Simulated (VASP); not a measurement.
# BaCuC with LDA: from relaxation to properties, part 3 of 4

What structure does BaCuC take at this level, and what are its properties? The cell is invented: it takes the structure of a Materials Project entry for BaCuGe (space group 187 there), with some of its atoms replaced by other elements, volume scaled by an estimate. It may not be a known or stable phase.

VASP 6.6.1, plane waves and PAW; the level of theory is named at each step.

Still holding for the runs below: This run has no spin polarisation. Its electron count is odd, so without a moment it is a metal by construction.

So far. Step 3 (Relaxing cell and atoms (LDA)): It ends with forces that vanish by symmetry and a pressure of -0.02 GPa. Step 4 (Single point with fields (LDA)): In this run the pressure is -0.06 GPa, small enough to go on. The relaxed cell has a = 3.582, c = 4.572 Å (conventional setting).

### 5. Bands along the symmetry lines (LDA)

Level of this step: LDA; plane waves and PAW (Ba_sv, Cu, C); invented cell (VASP).

Levels along the symmetry lines show where the bands peak and cross; KPOINTS_OPT computes them in the converged potential.

INCAR reads:

```
SYSTEM = BaCuC
PREC = Accurate
ENCUT = 520
EDIFF = 1E-06
NELM = 100
ISMEAR = -1
SIGMA = 0.05
LREAL = .FALSE.
ALGO = Normal
GGA = CA
NBANDS = 25
LASPH = .TRUE.
LORBIT = 11
LWAVE = .FALSE.
LCHARG = .FALSE.
```

POSCAR reads:

```
BaCuC
1.0
    3.5817442111      0.0000000728      0.0000000000
   -1.7908724653      3.1018815743      0.0000000000
    0.0000000000      0.0000000000      4.5716183506
Ba Cu C
1 1 1
Direct
    0.0000000000      0.0000000000      0.0000000000
    0.3333333300      0.6666666700      0.5000000000
    0.6666666700      0.3333333300      0.5000000000
```

KPOINTS reads:

```
Automatic mesh
0
Gamma
9 9 6
0 0 0
```

KPOINTS_OPT reads:

```
Line mode
16
Line-mode
Reciprocal
  0.00000000   0.00000000   0.00000000 GAMMA
  0.50000000   0.00000000   0.00000000 M

  0.50000000   0.00000000   0.00000000 M
  0.33333333   0.33333333   0.00000000 K

  0.33333333   0.33333333   0.00000000 K
  0.00000000   0.00000000   0.00000000 GAMMA

  0.00000000   0.00000000   0.00000000 GAMMA
  0.00000000   0.00000000   0.50000000 A

  0.00000000   0.00000000   0.50000000 A
  0.50000000   0.00000000   0.50000000 L

  0.50000000   0.00000000   0.50000000 L
  0.33333333   0.33333333   0.50000000 H

  0.33333333   0.33333333   0.50000000 H
  0.00000000   0.00000000   0.50000000 A

  0.50000000   0.00000000   0.50000000 L
  0.50000000   0.00000000   0.00000000 M

  0.33333333   0.33333333   0.00000000 K
  0.33333333   0.33333333   0.50000000 H
```

Potentials, in the order of the species: Ba_sv, Cu and C (LDA family, release 64).

Started as:

```bash
> mpirun -np 1 vasp_std
```

The log of the run:

```text
[... set-up lines as in an earlier step ...]
 entering main loop
       N       E                     dE             d eps       ncg     rms          rms(c)
DAV:   1     0.170821027434E+03    0.17082E+03   -0.11127E+04  2448   0.118E+03
DAV:   2    -0.475627933335E+01   -0.17558E+03   -0.16043E+03  2626   0.280E+02
DAV:   3    -0.192289620195E+02   -0.14473E+02   -0.13904E+02  3029   0.794E+01
DAV:   4    -0.197664448661E+02   -0.53748E+00   -0.53476E+00  3194   0.135E+01
DAV:   5    -0.197798939686E+02   -0.13449E-01   -0.13444E-01  3224   0.195E+00    0.209E+01
DAV:   6    -0.252187452481E+02   -0.54389E+01   -0.13386E+02  2921   0.196E+02    0.172E+01
DAV:   7    -0.159218667436E+02    0.92969E+01   -0.18240E+01  3018   0.128E+02    0.625E+00
DAV:   8    -0.152597163474E+02    0.66215E+00   -0.47541E+00  3099   0.421E+01    0.351E+00
DAV:   9    -0.152934896706E+02   -0.33773E-01   -0.18021E+00  3250   0.257E+01    0.222E+00
DAV:  10    -0.151948009445E+02    0.98689E-01   -0.26149E-01  3122   0.105E+01    0.341E-01
DAV:  11    -0.151948756647E+02   -0.74720E-04   -0.28053E-02  3790   0.196E+00    0.125E-01
DAV:  12    -0.151949722561E+02   -0.96591E-04   -0.26823E-03  3637   0.745E-01    0.743E-02
DAV:  13    -0.151949139316E+02    0.58325E-04   -0.18506E-04  3710   0.235E-01    0.196E-02
DAV:  14    -0.151949062480E+02    0.76836E-05   -0.31887E-05  4099   0.108E-01    0.503E-03
DAV:  15    -0.151949064974E+02   -0.24941E-06   -0.49242E-06  2816   0.163E-02
   1 F= -.15194906E+02 E0= -.15188444E+02  d E =-.129242E-01
 Start KPOINTS_OPT (optional k-point list driver)
k-point batch [1-48\144]
       N       E                     dE             ncg
DAV:   1     0.537940998283E+04   -0.23440E+05     2473
DAV:   2    -0.268977520814E+04   -0.80692E+04     2684
DAV:   3    -0.337089772888E+04   -0.68112E+03     3031
DAV:   4    -0.339267980337E+04   -0.21782E+02     3131
DAV:   5    -0.339318924135E+04   -0.50944E+00     3271
DAV:   6    -0.339320811601E+04   -0.18875E-01     3398
DAV:   7    -0.339320828016E+04   -0.16416E-03     3303
DAV:   8    -0.339320828399E+04   -0.38288E-05     2352
DAV:   9    -0.339320828408E+04   -0.85336E-07     2231
[...]
k-point batch [97-144\144]
       N       E                     dE             ncg
DAV:   1     0.520167866076E+04   -0.34597E+05     2488
DAV:   2    -0.278540271690E+04   -0.79871E+04     2673
DAV:   3    -0.345079479499E+04   -0.66539E+03     3040
DAV:   4    -0.347245100200E+04   -0.21656E+02     3267
DAV:   5    -0.347294423038E+04   -0.49323E+00     3144
DAV:   6    -0.347295876714E+04   -0.14537E-01     3364
DAV:   7    -0.347295898710E+04   -0.21997E-03     3216
DAV:   8    -0.347295898825E+04   -0.11427E-05     2221
DAV:   9    -0.347295898833E+04   -0.89361E-07     2119
```

It took 3.2 min on 1 MPI rank of AMD EPYC 7R43, shared host; peak memory 0.19 GiB.

OUTCAR, selected parts (step 5):

```text
   k-points           NKPTS =     48   k-points in BZ     NKDIM =     48   number of bands    NBANDS=     25

   NELECT =      25.0000    total number of electrons

 E-fermi :   4.9117

 k-point     1 :       0.0000    0.0000    0.0000
  band No.  band energies     occupation
    ...
      7       0.6821      2.00000
      8       1.3731      2.00000
      9       1.7735      2.00000
     10       1.7735      2.00000
     11       4.6410      1.99113
     12       5.4348      0.00006
     13       6.0874      0.00000
     14       6.0874      0.00000
     15       8.1355      0.00000
     16       9.1981      0.00000
    ...

  Total       -0.0090212     -0.0090212     -0.0378576      0.0000000      0.0000000     -0.0000000
  in kB       -0.2845675     -0.2845675     -1.1941919      0.0000000      0.0000000     -0.0000000
  external PRESSURE =      -0.5877756 kB  Pullay stress =       0.0000000 kB

 POSITION                                       TOTAL-FORCE (eV/Angst)
 -----------------------------------------------------------------------------------
      0.00000      0.00000      0.00000        -0.000000     -0.000000      0.000000
     -0.00000      2.06792      2.28581        -0.000000      0.000000      0.000000
      1.79087      1.03396      2.28581         0.000000     -0.000000      0.000000
 -----------------------------------------------------------------------------------
    total drift:                                0.000003     -0.000001      0.000000

  FREE ENERGIE OF THE ION-ELECTRON SYSTEM (eV)
  ---------------------------------------------------
  free  energy   TOTEN  =       -15.1949064974 eV

  energy  without entropy=      -15.1819823470  energy(sigma->0) =      -15.18844442

[... 8 parts as in an earlier step ...]

[... 8 further parts left out ...]
```

This step gave:

| Property | Result |
| --- | --- |
| SCF cycles | 15 |
| bands | 25 |
| pressure | -0.05878 GPa |

Electronic bands along the path, in eV, zero at the Fermi level; # counts the bands kept:

```csv
point,#6,#7,#8,#9,#10,#11,#12,#13
Γ,-3.14,-0.27,0.52,1.18,1.18,3.22,4.29,4.29
0.47 of the way,-3.19,-0.84,-0.83,0.77,1.36,3.61,5.03,5.19
M,-3.26,-2.70,-1.07,-0.15,0.47,3.38,5.62,5.75
0.47 of the way,-3.11,-2.65,-1.14,-0.82,1.45,2.12,5.72,6.48
K,-2.95,-2.60,-2.37,-0.22,0.83,3.48,3.91,6.24
0.53 of the way,-3.14,-1.00,-0.88,0.17,2.07,2.70,4.13,5.74
Γ,-3.14,-0.27,0.52,1.18,1.18,3.22,4.29,4.29
0.47 of the way,-3.14,-1.46,1.19,1.42,1.42,3.84,3.84,3.87
A,-3.00,-2.83,1.70,1.82,1.82,3.35,3.35,5.21
0.47 of the way,-3.05,-1.23,-0.66,0.41,1.16,3.59,4.31,5.04
L,-3.06,-2.76,-0.98,-0.98,1.47,4.08,5.59,7.28
0.47 of the way,-3.13,-2.70,-1.19,-0.42,1.63,4.44,5.64,6.53
H,-3.24,-2.54,-1.50,0.15,2.15,4.91,5.70,5.78
0.53 of the way,-3.08,-1.13,-0.85,0.05,1.13,3.36,4.53,6.03
A,-3.00,-2.83,1.70,1.82,1.82,3.35,3.35,5.21
jump to L,-3.06,-2.76,-0.98,-0.98,1.47,4.08,5.59,7.28
0.47 of the way,-3.00,-2.84,-0.63,-0.44,0.30,3.42,6.50,6.78
M,-3.26,-2.70,-1.07,-0.15,0.47,3.38,5.62,5.75
jump to K,-2.95,-2.60,-2.37,-0.22,0.83,3.48,3.91,6.24
0.47 of the way,-3.14,-2.44,-2.28,-0.08,1.69,4.12,4.29,6.34
H,-3.24,-2.54,-1.50,0.15,2.15,4.91,5.70,5.78
```

Of the projections kept (Ba, Cu, C), the largest for each band there; the rest of the weight can lie on other orbitals:

```csv
point,#6,#7,#8,#9,#10,#11,#12,#13
Γ,Cu 0.99,C 0.65,Ba 0.75,Cu 0.43,Cu 0.43,C 0.42,Ba 0.65,Ba 0.65
M,Cu 0.94,Cu 0.89,Cu 0.55,C 0.52,Ba 0.68,C 0.40,Ba 0.89,Ba 0.49
K,Cu 0.48,Cu 0.74,Cu 0.96,Cu 0.52,Ba 0.68,Ba 0.70,Ba 0.95,Ba 0.71
Γ,Cu 0.99,C 0.65,Ba 0.75,Cu 0.43,Cu 0.43,C 0.42,Ba 0.65,Ba 0.65
A,Cu 0.97,Ba 0.41,Ba 0.76,Cu 0.50,Cu 0.50,Ba 0.94,Ba 0.94,Cu 0.54
L,Cu 0.99,Cu 0.95,Ba 0.53,Cu 0.45,C 0.43,Ba 0.43,Ba 0.81,Ba 0.74
```

There is no gap at this level.

Of the bands kept, 2 cross the Fermi level on this path.

### 6. Total and projected DOS (LDA)

Here the states are counted by energy and projected on the atoms. The mesh is finer than in the run before.

Edit INCAR of step 5 so:

```diff
@@ -5,3 +5,3 @@
 NELM = 100
-ISMEAR = -1
+ISMEAR = -5
 SIGMA = 0.05
@@ -15 +15,2 @@
 LCHARG = .FALSE.
+NEDOS = 2001
```

POSCAR is that of step 5.

KPOINTS reads:

```
Automatic mesh
0
Gamma
13 13 9
0 0 0
```

Started as:

```bash
> mpirun -np 1 vasp_std
```

The log of the run:

```text
[... set-up lines as in an earlier step ...]
 entering main loop
       N       E                     dE             d eps       ncg     rms          rms(c)
DAV:   1     0.167770598223E+03    0.16777E+03   -0.11037E+04  5370   0.118E+03
DAV:   2    -0.518502995501E+01   -0.17296E+03   -0.15847E+03  5783   0.276E+02
DAV:   3    -0.192338845263E+02   -0.14049E+02   -0.13561E+02  6625   0.785E+01
DAV:   4    -0.197626794163E+02   -0.52879E+00   -0.52565E+00  7058   0.134E+01
DAV:   5    -0.197748274044E+02   -0.12148E-01   -0.12146E-01  7180   0.185E+00    0.207E+01
DAV:   6    -0.249206931757E+02   -0.51459E+01   -0.13283E+02  6407   0.194E+02    0.170E+01
DAV:   7    -0.158553270477E+02    0.90654E+01   -0.17997E+01  6534   0.125E+02    0.611E+00
DAV:   8    -0.152633543611E+02    0.59197E+00   -0.46452E+00  6786   0.416E+01    0.356E+00
DAV:   9    -0.153027060113E+02   -0.39352E-01   -0.19505E+00  7072   0.277E+01    0.243E+00
DAV:  10    -0.151858348869E+02    0.11687E+00   -0.29975E-01  6621   0.118E+01    0.329E-01
DAV:  11    -0.151864478688E+02   -0.61298E-03   -0.29396E-02  8418   0.163E+00    0.106E-01
DAV:  12    -0.151865450129E+02   -0.97144E-04   -0.14087E-03  7957   0.388E-01    0.579E-02
DAV:  13    -0.151865036986E+02    0.41314E-04   -0.15309E-04  6892   0.258E-01    0.803E-03
DAV:  14    -0.151865041425E+02   -0.44389E-06   -0.12688E-05  8099   0.343E-02    0.728E-03
DAV:  15    -0.151865037429E+02    0.39958E-06   -0.21495E-06  3731   0.269E-02
   1 F= -.15186504E+02 E0= -.15186504E+02  d E =0.000000E+00
 -----------------------------------------------------------------------------
|                                                                             |
|           W    W    AA    RRRRR   N    N  II  N    N   GGGG   !!!           |
|           W    W   A  A   R    R  NN   N  II  NN   N  G    G  !!!           |
|           W    W  A    A  R    R  N N  N  II  N N  N  G       !!!           |
|           W WW W  AAAAAA  RRRRR   N  N N  II  N  N N  G  GGG   !            |
|           WW  WW  A    A  R   R   N   NN  II  N   NN  G    G                |
|           W    W  A    A  R    R  N    N  II  N    N   GGGG   !!!           |
|                                                                             |
|     Tetrahedron method does not include variations of the Fermi             |
|     occupations, so forces and stress will be inaccurate. We suggest        |
|     using a different smearing scheme ISMEAR = 1 or 2 for metals in         |
|     relaxations.                                                            |
|                                                                             |
 -----------------------------------------------------------------------------
```

Elapsed: 2.7 min, on 1 MPI rank; peak memory 0.23 GiB.

Parts of OUTCAR (step 6):

```text
   k-points           NKPTS =    105   k-points in BZ     NKDIM =    105   number of bands    NBANDS=     25

   NELECT =      25.0000    total number of electrons

 E-fermi :   4.8912

 k-point     1 :       0.0000    0.0000    0.0000
  band No.  band energies     occupation
    ...
      7       0.6697      2.00000
      8       1.3637      2.00000
      9       1.7621      2.00000
     10       1.7621      2.00000
     11       4.6502      2.00000
     12       5.4343      0.00000
     13       6.0853      0.00000
     14       6.0853      0.00000
     15       8.1364      0.00000
     16       9.1998      0.00000
    ...

  Total       -0.0872113     -0.0872113      0.1130640      0.0000000     -0.0000000      0.0000000
  in kB       -2.7510196     -2.7510198      3.5665232      0.0000003     -0.0000000      0.0000000
  external PRESSURE =      -0.6451720 kB  Pullay stress =       0.0000000 kB

 POSITION                                       TOTAL-FORCE (eV/Angst)
 -----------------------------------------------------------------------------------
      0.00000      0.00000      0.00000        -0.000000     -0.000000      0.000000
     -0.00000      2.06792      2.28581        -0.000000     -0.000000      0.000000
      1.79087      1.03396      2.28581         0.000000      0.000000      0.000000
 -----------------------------------------------------------------------------------
    total drift:                                0.000002     -0.000001      0.000000

  FREE ENERGIE OF THE ION-ELECTRON SYSTEM (eV)
  ---------------------------------------------------
  free  energy   TOTEN  =       -15.1865037429 eV

  energy  without entropy=      -15.1865037429  energy(sigma->0) =      -15.18650374

[... 6 parts as in an earlier step ...]

[... 10 further parts left out ...]
```

With tetrahedra the forces and stress of a metal are not exact derivatives of the energy.

Numbers from this step:

* irreducible k-points: 105
* Fermi energy: 4.891 eV
* pressure: -0.06452 GPa
* DOS at the Fermi level: 1.690 states/eV/cell

The density of states has structure finer than the step of the table below, so its rows give means over 0.5 eV, whole bins alone (the curve runs from -12.0 to 5.46 eV). Peaks (eV: height): total -4.28: 6.14, -3.70: 7.51, -3.48: 7.42, -3.11: 16.5; Cu d -4.28: 3.39, -3.70: 5.56, -3.11: 14.6, -2.60: 2.02; C p -4.21: 0.769, -3.70: 0.482, -0.77: 0.573, -0.18: 0.605; Ba d -3.18: 0.207, -0.91: 0.297, 1.43: 0.820, 4.72: 1.06; Cu p -8.97: 0.179, -0.91: 0.212, 1.21: 0.182, 3.40: 0.0737.

States under -12.0 eV and over 5.5 eV are left out. Table of density of states by energy, zero at the Fermi level; means over each step; 7 of 8 lines; values in states/eV/cell:

```csv
energy (eV),total,Cu d,C p,Ba d,Cu p,Cu s,Ba p
-11.5,0.0627,1.2e-4,1.5e-5,1.6e-5,1.6e-5,0,0.0605
-11.0,0,0,0,0,0,0,0
-10.5,0.00188,5.3e-5,0,7.0e-6,3.5e-6,2.4e-4,8.8e-5
-10.0,0.118,0.00358,1.4e-4,8.6e-4,8.6e-4,0.0131,0.0106
-9.5,0.409,0.0165,7.0e-4,0.00328,0.00704,0.0339,0.0487
-9.0,3.03,0.190,0.00294,0.0395,0.109,0.110,0.296
-8.5,0.444,0.0308,2.1e-4,0.00241,0.0168,0.0117,0.0564
-8.0,0,0,0,0,0,0,0
-7.5,0,0,0,0,0,0,0
-7.0,0,0,0,0,0,0,0
-6.5,0,0,0,0,0,0,0
-6.0,0,0,0,0,0,0,0
-5.5,0,0,0,0,0,0,0
-5.0,0,0,0,0,0,0,0
-4.5,2.49,1.20,0.313,0.0533,0.0366,0.179,0.0235
-4.0,3.56,2.12,0.380,0.0735,0.0387,0.168,0.0429
-3.5,6.78,5.38,0.296,0.0986,0.0485,0.0417,0.0574
-3.0,7.29,6.27,0.0610,0.0887,0.0171,0.148,0.101
-2.5,1.69,1.05,0.0794,0.0475,0.0412,0.108,0.0344
-2.0,0.930,0.404,0.0880,0.0398,0.0445,0.0613,0.0167
-1.5,1.35,0.368,0.211,0.0688,0.101,0.0468,0.0380
-1.0,2.21,0.469,0.416,0.190,0.168,0.0278,0.0573
-0.5,2.51,0.503,0.505,0.242,0.146,0.0406,0.0711
0.0,1.75,0.345,0.410,0.139,0.112,0.0215,0.0535
0.5,1.09,0.179,0.186,0.194,0.0913,0.0105,0.0174
1.0,1.97,0.197,0.228,0.517,0.142,0.00617,0.0572
1.5,2.07,0.135,0.151,0.667,0.125,0.00312,0.0753
2.0,0.321,0.0159,0.0169,0.112,0.0179,3.0e-4,0.0153
2.5,0.163,0.00951,0.0133,0.0585,0.00904,7.7e-5,0.00307
3.0,1.07,0.0471,0.0780,0.431,0.0454,0.00161,0.0202
3.5,1.52,0.0900,0.143,0.518,0.0687,0.0165,0.0279
4.0,1.40,0.0996,0.121,0.524,0.0363,0.0197,0.0246
4.5,2.08,0.129,0.185,0.736,0.0371,0.0642,0.0416
5.0,1.52,0.0687,0.111,0.598,0.0280,0.0347,0.0471
```

The finer mesh and the other smearing move the Fermi level by -0.02 eV from the 9×9×6 run, a small shift, which tests the Fermi level alone. Of the states within 0.3 eV of the Fermi level, the largest shares in the PAW spheres are C p 23 %, Cu d 20 % and Ba d 8 %. The rest lies in smaller channels or between the spheres.

### 7. Starting orbitals for the hybrid

This step: PBE; plane waves and PAW (Ba_sv, Cu, C); invented cell (VASP 6.6.1).

A hybrid converges badly from random orbitals, so a cheap semilocal run writes a WAVECAR on the same mesh first.

INCAR reads:

```
SYSTEM = BaCuC
PREC = Accurate
ENCUT = 520
EDIFF = 1E-05
NELM = 100
ISMEAR = -1
SIGMA = 0.05
LREAL = .FALSE.
ALGO = Normal
GGA = PE
NBANDS = 18
LASPH = .TRUE.
LORBIT = 11
LWAVE = .TRUE.
LCHARG = .FALSE.
```

POSCAR is that of step 6.

KPOINTS reads:

```
Automatic mesh
0
Gamma
5 5 3
0 0 0
```

Started as:

```bash
> mpirun -np 1 vasp_std
```

The log of the run:

```text
[banner, memory and clock lines left out]
running    1 mpi-ranks, on    1 nodes
 distrk:  each k-point on    1 cores,    1 groups
 distr:  one band on    1 cores,    1 groups

 POSCAR found type information on POSCAR BaCuC
 POSCAR found :  3 types and       3 ions
|                                                                             |
|               ----> ADVICE to this user running VASP <----                  |
|                                                                             |
|     You enforced a specific xc type in the INCAR file but a different       |
|     [... a line on the potential file left out ...]
|     I HOPE YOU KNOW WHAT YOU ARE DOING!                                     |
|                                                                             |

 LDA part: xc-table for (Slater+PW92), standard interpolation
 POSCAR, INCAR and KPOINTS ok, starting setup
 FFT: planning ... GRIDC
 FFT: planning ... GRID_SOFT
 FFT: planning ... GRID
 WAVECAR not read
 entering main loop
       N       E                     dE             d eps       ncg     rms          rms(c)
DAV:   1     0.184342084682E+03    0.18434E+03   -0.11877E+04   360   0.171E+03
DAV:   2     0.117031355602E+01   -0.18317E+03   -0.17566E+03   378   0.334E+02
DAV:   3    -0.161696916911E+02   -0.17340E+02   -0.16742E+02   514   0.108E+02
DAV:   4    -0.170132393716E+02   -0.84355E+00   -0.82963E+00   536   0.207E+01
DAV:   5    -0.170352174712E+02   -0.21978E-01   -0.21958E-01   520   0.277E+00    0.200E+01
DAV:   6    -0.217698495697E+02   -0.47346E+01   -0.15129E+02   484   0.257E+02    0.167E+01
DAV:   7    -0.131612684990E+02    0.86086E+01   -0.22024E+01   440   0.151E+02    0.633E+00
DAV:   8    -0.126942358704E+02    0.46703E+00   -0.78468E+00   524   0.556E+01    0.349E+00
DAV:   9    -0.127269002028E+02   -0.32664E-01   -0.21150E+00   480   0.352E+01    0.219E+00
DAV:  10    -0.126332810286E+02    0.93619E-01   -0.38579E-01   408   0.160E+01    0.237E-01
DAV:  11    -0.126361223386E+02   -0.28413E-02   -0.37234E-02   558   0.142E+00    0.126E-01
DAV:  12    -0.126363625030E+02   -0.24016E-03   -0.10789E-03   560   0.653E-01    0.949E-02
DAV:  13    -0.126362552821E+02    0.10722E-03   -0.12165E-03   480   0.772E-01    0.282E-02
DAV:  14    -0.126362496483E+02    0.56338E-05   -0.42359E-05   418   0.650E-02
   1 F= -.12636250E+02 E0= -.12622571E+02  d E =-.273574E-01
 writing wavefunctions
```

Run time: 15 s. Hardware: 1 MPI rank; peak memory 0.14 GiB.

OUTCAR, selected parts (step 7):

```text
   NELECT =      25.0000    total number of electrons

 E-fermi :   5.1655

 k-point     1 :       0.0000    0.0000    0.0000
  band No.  band energies     occupation
    ...
      7       1.0729      2.00000
      8       1.7597      2.00000
      9       2.1494      2.00000
     10       2.1495      2.00000
     11       4.8988      1.99040
     12       5.8243      0.00000
     13       6.4283      0.00000
     14       6.4283      0.00000
     15       8.4175      0.00000
     16       9.5314      0.00000
    ...

  Total        2.2652440      2.2652442      1.3918610     -0.0000002     -0.0000000      0.0000000
  in kB       71.4555247     71.4555309     43.9052747     -0.0000068     -0.0000000      0.0000000
  external PRESSURE =      62.2721101 kB  Pullay stress =       0.0000000 kB

 POSITION                                       TOTAL-FORCE (eV/Angst)
 -----------------------------------------------------------------------------------
      0.00000      0.00000      0.00000        -0.000000      0.000000      0.000000
     -0.00000      2.06792      2.28581         0.000000      0.000000      0.000000
      1.79087      1.03396      2.28581        -0.000000     -0.000000      0.000000
 -----------------------------------------------------------------------------------
    total drift:                                0.000003     -0.000002      0.000000

  FREE ENERGIE OF THE ION-ELECTRON SYSTEM (eV)
  ---------------------------------------------------
  free  energy   TOTEN  =       -12.6362496483 eV

  energy  without entropy=      -12.6088922653  energy(sigma->0) =      -12.62257096

[... 7 parts as in an earlier step ...]

[... 10 further parts left out ...]
```

The PAW data sets were made with LDA, a small mismatch for this functional. At this level the cell is under a pressure of 6.2 GPa, so at these settings it is away from equilibrium.

Numbers from this step:

```yaml
scf_cycles: 14
bands: 18
irreducible_k_points: 10
free_energy_toten: -12.64 eV
energy_at_zero_smearing: -12.62 eV
fermi_energy: 5.165 eV
pressure: 6.227 GPa
```

(Continued in part 4 of 4.)

[Lines on the potential files, build, host, timing and source positions are cut from VASP's logs without a mark.]

[Logs are printed without paths, hosts, clocks, repeated set-up lines and the standing remarks that a program may print on its own settings, such as how far it seeks lower states.]

[Hosts, paths, dates, database ids (printed as entryN), source tags and the programs' standing remarks are cut or masked in the printed files.]

[A measured line is paired with the nearest computed mode of its activity, which favours agreement.]

[In band tables of VASP the shares of atoms and orbitals are scaled to a sum of 1 inside the atoms' spheres.]
